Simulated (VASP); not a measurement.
# NaMgF3 (P4/mmm) in VASP: single point with PBEsol

Aim: the single point of NaMgF3 with PBEsol.

Everything below comes from runs of VASP 6.6.1. Logs are shortened: lines on timing, memory, paths and dates and some standing lists are left out, and cuts for length are marked.

**1. The cell of the first run**

The structure is tetragonal, space group P4/mmm (No. 123). The conventional cell has a = 4.005 Å, b = 4.005 Å, c = 3.845 Å, α = 90.00°, β = 90.00°, γ = 90.00°. Na (site symmetry 4/mmm) has 12 F at 2.78 to 2.83 Å and 8 Mg at 3.42 Å within 3.7 Å. Within 2.5 Å of Mg (site symmetry 4/mmm) lie 6 F at 1.92 to 2.00 Å. Within 2.5 Å of F (site symmetry 4/mmm) lie 2 Mg at 1.92 Å. F (site symmetry mmm) has 2 Mg at 2.00 Å within 2.7 Å.

**2. Single point, PBEsol**

INCAR

```
PREC     = Accurate       # precision mode
ENCUT    = 520            # plane-wave cutoff, eV
EDIFF    = 1E-7           # SCF threshold, eV
ISMEAR   = 0              # smearing method
SIGMA    = 0.05           # smearing width, eV
LREAL    = F              # projectors in reciprocal space
LASPH    = T              # aspherical terms in the spheres
NELM     = 80             # most SCF steps
ALGO     = Normal         # electronic algorithm
ISIF     = 2              # what is computed and relaxed
LWAVE    = F              # write WAVECAR
LCHARG   = F              # write CHGCAR
GGA      = PS             # functional
NBANDS   = 23             # bands
```

KPOINTS

```
Automatic mesh
0
Gamma
  6 6 6
```

POSCAR

```
NaMgF3
1.0
    4.0049668083      0.0000000000      0.0000000000
    0.0000000000      4.0049668083      0.0000000000
    0.0000000000      0.0000000000      3.8447681360
Na Mg F
1 1 3
Direct
    0.0000000000      0.0000000000      0.0000000000
    0.5000000000      0.5000000000      0.5000000000
    0.5000000000      0.5000000000      0.0000000000
    0.5000000000      0.0000000000      0.5000000000
    0.0000000000      0.5000000000      0.5000000000
```

Potentials or basis: VASP PAW PBE potentials, release 64 (Na_pv, Mg, F).

Started as:

```sh
> cat potpaw_PBE.64/Na_pv/POTCAR potpaw_PBE.64/Mg/POTCAR potpaw_PBE.64/F/POTCAR > POTCAR
> mpirun -np 1 vasp_std > vasp.out
```

OUTCAR:

```text
PREC = Accurate
   ENCUT = 520
   EDIFF = 1E-7
   ISMEAR = 0
   LREAL = F
   LASPH = T
   NELM = 80
   ISIF = 2
   GGA = PS

 ion  position               nearest neighbor table
   1  0.000  0.000  0.000-
   2  0.500  0.500  0.500-   3 1.92   3 1.92   5 2.00   4 2.00   4 2.00   5 2.00
   3  0.500  0.500  0.000-   2 1.92   2 1.92
   4  0.500  0.000  0.500-   2 2.00   2 2.00
   5  0.000  0.500  0.500-   2 2.00   2 2.00

  LATTYP: Found a simple tetragonal cell.
 ALAT       =     4.0049668083
 C/A-ratio  =     0.9600000000

  Lattice vectors:

 A1 = (   4.0049668083,   0.0000000000,   0.0000000000)
 A2 = (   0.0000000000,   4.0049668083,   0.0000000000)
 A3 = (   0.0000000000,   0.0000000000,   3.8447681360)

Analysis of symmetry for initial positions (statically):
=====================================================================
 Subroutine PRICEL returns:
 Original cell was already a primitive cell.

 Routine SETGRP: Setting up the symmetry group for a
 simple tetragonal supercell.

 Subroutine GETGRP returns: Found 16 space group operations
 (whereof 16 operations were pure point group operations)
 out of a pool of 16 trial point group operations.

The static configuration has the point symmetry D_4h.

Analysis of symmetry for dynamics (positions and initial velocities):
=====================================================================
 Subroutine PRICEL returns:
 Original cell was already a primitive cell.

 Routine SETGRP: Setting up the symmetry group for a
 simple tetragonal supercell.

 Subroutine GETGRP returns: Found 16 space group operations
 (whereof 16 operations were pure point group operations)
 out of a pool of 16 trial point group operations.

The dynamic configuration has the point symmetry D_4h.

 Subroutine INISYM returns: Found 16 space group operations
 (whereof 16 operations are pure point group operations),
 and found     1 'primitive' translations

----------------------------------------------------------------------------------------

                                     Primitive cell

  volume of cell :      61.6692

  direct lattice vectors                    reciprocal lattice vectors
     4.004966808  0.000000000  0.000000000     0.249689959  0.000000000  0.000000000
     0.000000000  4.004966808  0.000000000     0.000000000  0.249689959  0.000000000
     0.000000000  0.000000000  3.844768136     0.000000000  0.000000000  0.260093708

  length of vectors
     4.004966808  4.004966808  3.844768136     0.249689959  0.249689959  0.260093708

  position of ions in fractional coordinates (direct lattice)
     0.000000000  0.000000000  0.000000000
     0.500000000  0.500000000  0.500000000
     0.500000000  0.500000000  0.000000000
     0.500000000  0.000000000  0.500000000
     0.000000000  0.500000000  0.500000000

  ion indices of the primitive-cell ions
   primitive index   ion index
                 1           1
                 2           2
                 3           3
                 4           4
                 5           5

----------------------------------------------------------------------------------------

 KPOINTS: Automatic mesh

Automatic generation of k-mesh.
 Grid dimensions read from file:
 generate k-points for:    6    6    6

 Generating k-lattice:

  Cartesian coordinates                     Fractional coordinates (reciprocal lattice)
     0.041614993  0.000000000  0.000000000     0.166666667  0.000000000  0.000000000
     0.000000000  0.041614993  0.000000000     0.000000000  0.166666667  0.000000000
     0.000000000  0.000000000  0.043348951     0.000000000  0.000000000  0.166666667

  Length of vectors
     0.041614993  0.041614993  0.043348951

  Shift w.r.t. Gamma in fractional coordinates (k-lattice)
     0.000000000  0.000000000  0.000000000

 Subroutine IBZKPT returns following result:
 ===========================================

 Found     40 irreducible k-points:

 Following reciprocal coordinates:
            Coordinates               Weight
  0.000000  0.000000  0.000000      1.000000
  0.166667  0.000000  0.000000      4.000000
  0.333333  0.000000  0.000000      4.000000
  0.500000  0.000000  0.000000      2.000000
  0.166667  0.166667  0.000000      4.000000
  0.333333  0.166667  0.000000      8.000000
[... 16 lines left out ...]
  0.333333  0.000000  0.333333      8.000000
  0.500000  0.000000  0.333333      4.000000
 [... further k-points ...]
   k-points           NKPTS =     40   k-points in BZ     NKDIM =     40   number of bands    NBANDS=     23
   number of dos      NEDOS =    301   number of ions     NIONS =      5
   total plane-waves  NPLWV =  27000
   dimension x,y,z NGX =    30 NGY =   30 NGZ =   30
   dimension x,y,z NGXF=    60 NGYF=   60 NGZF=   60
   ions per type =               1   1   3
   NGX,Y,Z   is equivalent  to a cutoff of  12.45, 12.45, 12.97 a.u.
   NGXF,Y,Z  is equivalent  to a cutoff of  24.91, 24.91, 25.94 a.u.
 SYSTEM =  unknown system
   PREC   = accura    normal or accurate (medium, high low for compatibility)
   ISTART =      0    job   : 0-new  1-cont  2-samecut
   ICHARG =      2    charge: 1-file 2-atom 10-const
   ISPIN  =      1    spin polarized calculation?
   LNONCOLLINEAR =      F non collinear calculations
   LSORBIT =      F    spin-orbit coupling
   LASPH  =      T    aspherical Exc in radial PAW
   ENCUT  =  520.0 eV  38.22 Ry    6.18 a.u.   7.45  7.45  7.15*2*pi/ulx,y,z
   NELM   =     80;   NELMIN=  2; NELMDL= -5     # of ELM steps
   EDIFF  = 0.1E-06   stopping-criterion for ELM
   LREAL  =      F    real-space projection
   EDIFFG = 0.1E-05   stopping-criterion for IOM
   NSW    =      0    number of steps for IOM
   IBRION =     -1    ionic relax: 0-MD 1-quasi-New 2-CG
   NFREE  =      0    steps in history (QN), initial steepest desc. (CG)
   ISIF   =      2    stress and relaxation
   ISYM   =      2    0-nonsym 1-usesym 2-fastsym
   POTIM  = 0.5000    time-step for ionic-motion
   TEBEG  =    0.0;   TEEND  =   0.0 temperature during run
   PSTRESS=    0.0 pullay stress
   NELECT =      30.0000    total number of electrons
   NUPDOWN=      -1.0000    fix difference up-down
   EMIN   =  10.00;   EMAX   =-10.00  energy-range for DOS
   EFERMI =   0.00;   METHOD = LEGACY
   ISMEAR =     0;   SIGMA  =   0.05  broadening in eV -4-tet -1-fermi 0-gaus
   EFERMI_NEDOS =   21; number of points for ismear=-14 and -15
   IALGO  =     38    algorithm
   IMIX   =      4    mixing-type and parameters
     AMIX     =   0.40;   BMIX     =  1.00
     AMIX_MAG =   1.60;   BMIX_MAG =  1.00
  volume/ion in A,a.u.               =      12.33        83.23
  Fermi-wavevector in a.u.,A,eV,Ry     =   1.287536  2.433090 22.555030  1.657748
  Thomas-Fermi vector in A             =   2.419544
   LORBIT       =      0    0 simple, 1 ext, 2 COOP (PROOUT), +10 PAW based schemes
   GGA     = PS    functional components
   LHFCALC =     F    Hartree Fock is set to
   AEXX    =    0.0000 exact exchange contribution
   IVDW    =     0    specifies the selected vdW correction
   LEPSILON=     F    determine dielectric tensor
   LRPA    =     F    only Hartree local field effects (RPA)
 non-spin polarized calculation
 Gauss-broadening in eV      SIGMA  =   0.05
  energy-cutoff  :      520.00
  volume of cell :       61.67
 maximum number of plane-waves:      1679
 NGX is ok and might be reduce to    30
   NGX = 15   NGY = 15   NGZ = 15

 number of electron      29.9999969 magnetization

 Free energy of the ion-electron system (eV)
  ---------------------------------------------------
  ext. energy  EPLUGINS =         0.00000000
  ---------------------------------------------------
  free energy    TOTEN  =       -24.97784751 eV

  energy without entropy =      -24.97784751  energy(sigma->0) =      -24.97784751

 E-fermi :  -1.3990     XC(G=0):  -9.3458

 val. band max:       -1.7363332769   @ k =   0.5000   0.5000   0.5000
 cond. band min:       4.0737080910   @ k =   0.0000   0.0000   0.0000
 fundamental gap:      5.8100413679
 Fermi energy:        -1.3989664503

 k-point     1 :       0.0000    0.0000    0.0000
  band No.  band energies     occupation
      1     -21.9272      2.00000
      2     -21.8187      2.00000
      3     -21.8187      2.00000
      4     -21.8160      2.00000
      5     -21.1675      2.00000
      6     -21.0864      2.00000
[... 15 lines left out ...]
     22      13.9315      0.00000
     23      13.9802      0.00000

 k-point     2 :       0.1667    0.0000    0.0000
  band No.  band energies     occupation
      1     -21.9583      2.00000
      2     -21.8184      2.00000
      3     -21.8157      2.00000
      4     -21.7520      2.00000
      5     -21.1766      2.00000
      6     -21.1032      2.00000
[... 15 lines left out ...]
     22      14.1216      0.00000
     23      14.4792      0.00000

 k-point     3 :       0.3333    0.0000    0.0000
  band No.  band energies     occupation
      1     -21.9927      2.00000
      2     -21.8178      2.00000
      3     -21.8151      2.00000
      4     -21.6258      2.00000
      5     -21.2308      2.00000
      6     -21.1223      2.00000
[... 15 lines left out ...]
     22      14.3417      0.00000
     23      15.0526      0.00000
[... 495 lines left out ...]
 k-point    23 :       0.3333    0.0000    0.3333
  band No.  band energies     occupation
      1     -21.9180      2.00000
      2     -21.8616      2.00000
      3     -21.8164      2.00000
      4     -21.5152      2.00000
      5     -21.2716      2.00000
      6     -21.1656      2.00000
[... 15 lines left out ...]
     22      14.6619      0.00000
     23      14.9562      0.00000

 k-point    24 :       0.5000    0.0000    0.3333
  band No.  band energies     occupation
      1     -21.9135      2.00000
      2     -21.8632      2.00000
      3     -21.8161      2.00000
      4     -21.4722      2.00000
      5     -21.2378      2.00000
      6     -21.2341      2.00000
[... 15 lines left out ...]
     22      14.9327      0.00000
     23      15.3954      0.00000

 [... further k-points ...]

------------------------ aborting loop because EDIFF is reached ----------------------------------------

  FORCE on cell =-STRESS in cart. coord.  units (eV):
  Direction    XX          YY          ZZ          XY          YZ          ZX
  --------------------------------------------------------------------------------------
  -------------------------------------------------------------------------------------
  Total       -1.5883021     -1.5883021      0.1672044      0.0000000      0.0000000      0.0000000
  in kB      -41.2644162    -41.2644162      4.3440043      0.0000000      0.0000000      0.0000000
  external PRESSURE =     -26.0616094 kB  Pullay stress =       0.0000000 kB

 VOLUME and BASIS-vectors are now :
 -----------------------------------------------------------------------------
  energy-cutoff  :      520.00
  volume of cell :       61.67
      direct lattice vectors                 reciprocal lattice vectors
     4.004966808  0.000000000  0.000000000     0.249689959  0.000000000  0.000000000
     0.000000000  4.004966808  0.000000000     0.000000000  0.249689959  0.000000000
     0.000000000  0.000000000  3.844768136     0.000000000  0.000000000  0.260093708

 POSITION                                       TOTAL-FORCE (eV/Angst)
 -----------------------------------------------------------------------------------
      0.00000      0.00000      0.00000         0.000000      0.000000      0.000000
      2.00248      2.00248      1.92238         0.000000      0.000000      0.000000
      2.00248      2.00248      0.00000         0.000000      0.000000      0.000000
      2.00248      0.00000      1.92238         0.000000      0.000000      0.000000
      0.00000      2.00248      1.92238         0.000000      0.000000      0.000000
 -----------------------------------------------------------------------------------
    total drift:                                0.000000      0.000000     -0.000000

  FREE ENERGIE OF THE ION-ELECTRON SYSTEM (eV)
  ---------------------------------------------------
  free  energy   TOTEN  =       -24.9778475089 eV

  energy  without entropy=      -24.9778475089  energy(sigma->0) =      -24.97784751
```

It took 29 s on 1 thread of Intel Xeon Platinum 8559C (Emerald Rapids), shared host; peak memory 0.2 GiB.

Results:

- Free energy: -24.9778 eV
- Pressure: -2.6 GPa
- Band gap on the k mesh: 5.81 eV, indirect (least direct gap 6.25 eV)

Levels at points of the mesh, in eV from the valence-band top:
```
           k point  band 12  band 13  band 14  band 15  band 16  band 17  band 18  band 19
(0.00, 0.00, 0.00)    -0.59    -0.46    -0.44    -0.44     5.81    13.08    13.37    13.39
(0.50, 0.00, 0.00)    -0.95    -0.86    -0.53    -0.51     8.69     9.14    14.41    14.78
(0.50, 0.50, 0.00)    -1.13    -0.94    -0.94    -0.05    10.27    10.85    10.85    12.78
(0.00, 0.00, 0.50)    -1.16    -0.84    -0.53    -0.53     8.98     9.14    14.57    14.57
(0.50, 0.00, 0.50)    -1.18    -1.15    -1.00    -0.01    10.45    10.90    11.08    12.82
(0.50, 0.50, 0.50)    -1.12    -0.04     0.00     0.00    10.23    12.56    12.56    12.73
```

Caveat: the PAW data sets were made with another functional, which shifts forces and pressure a little.
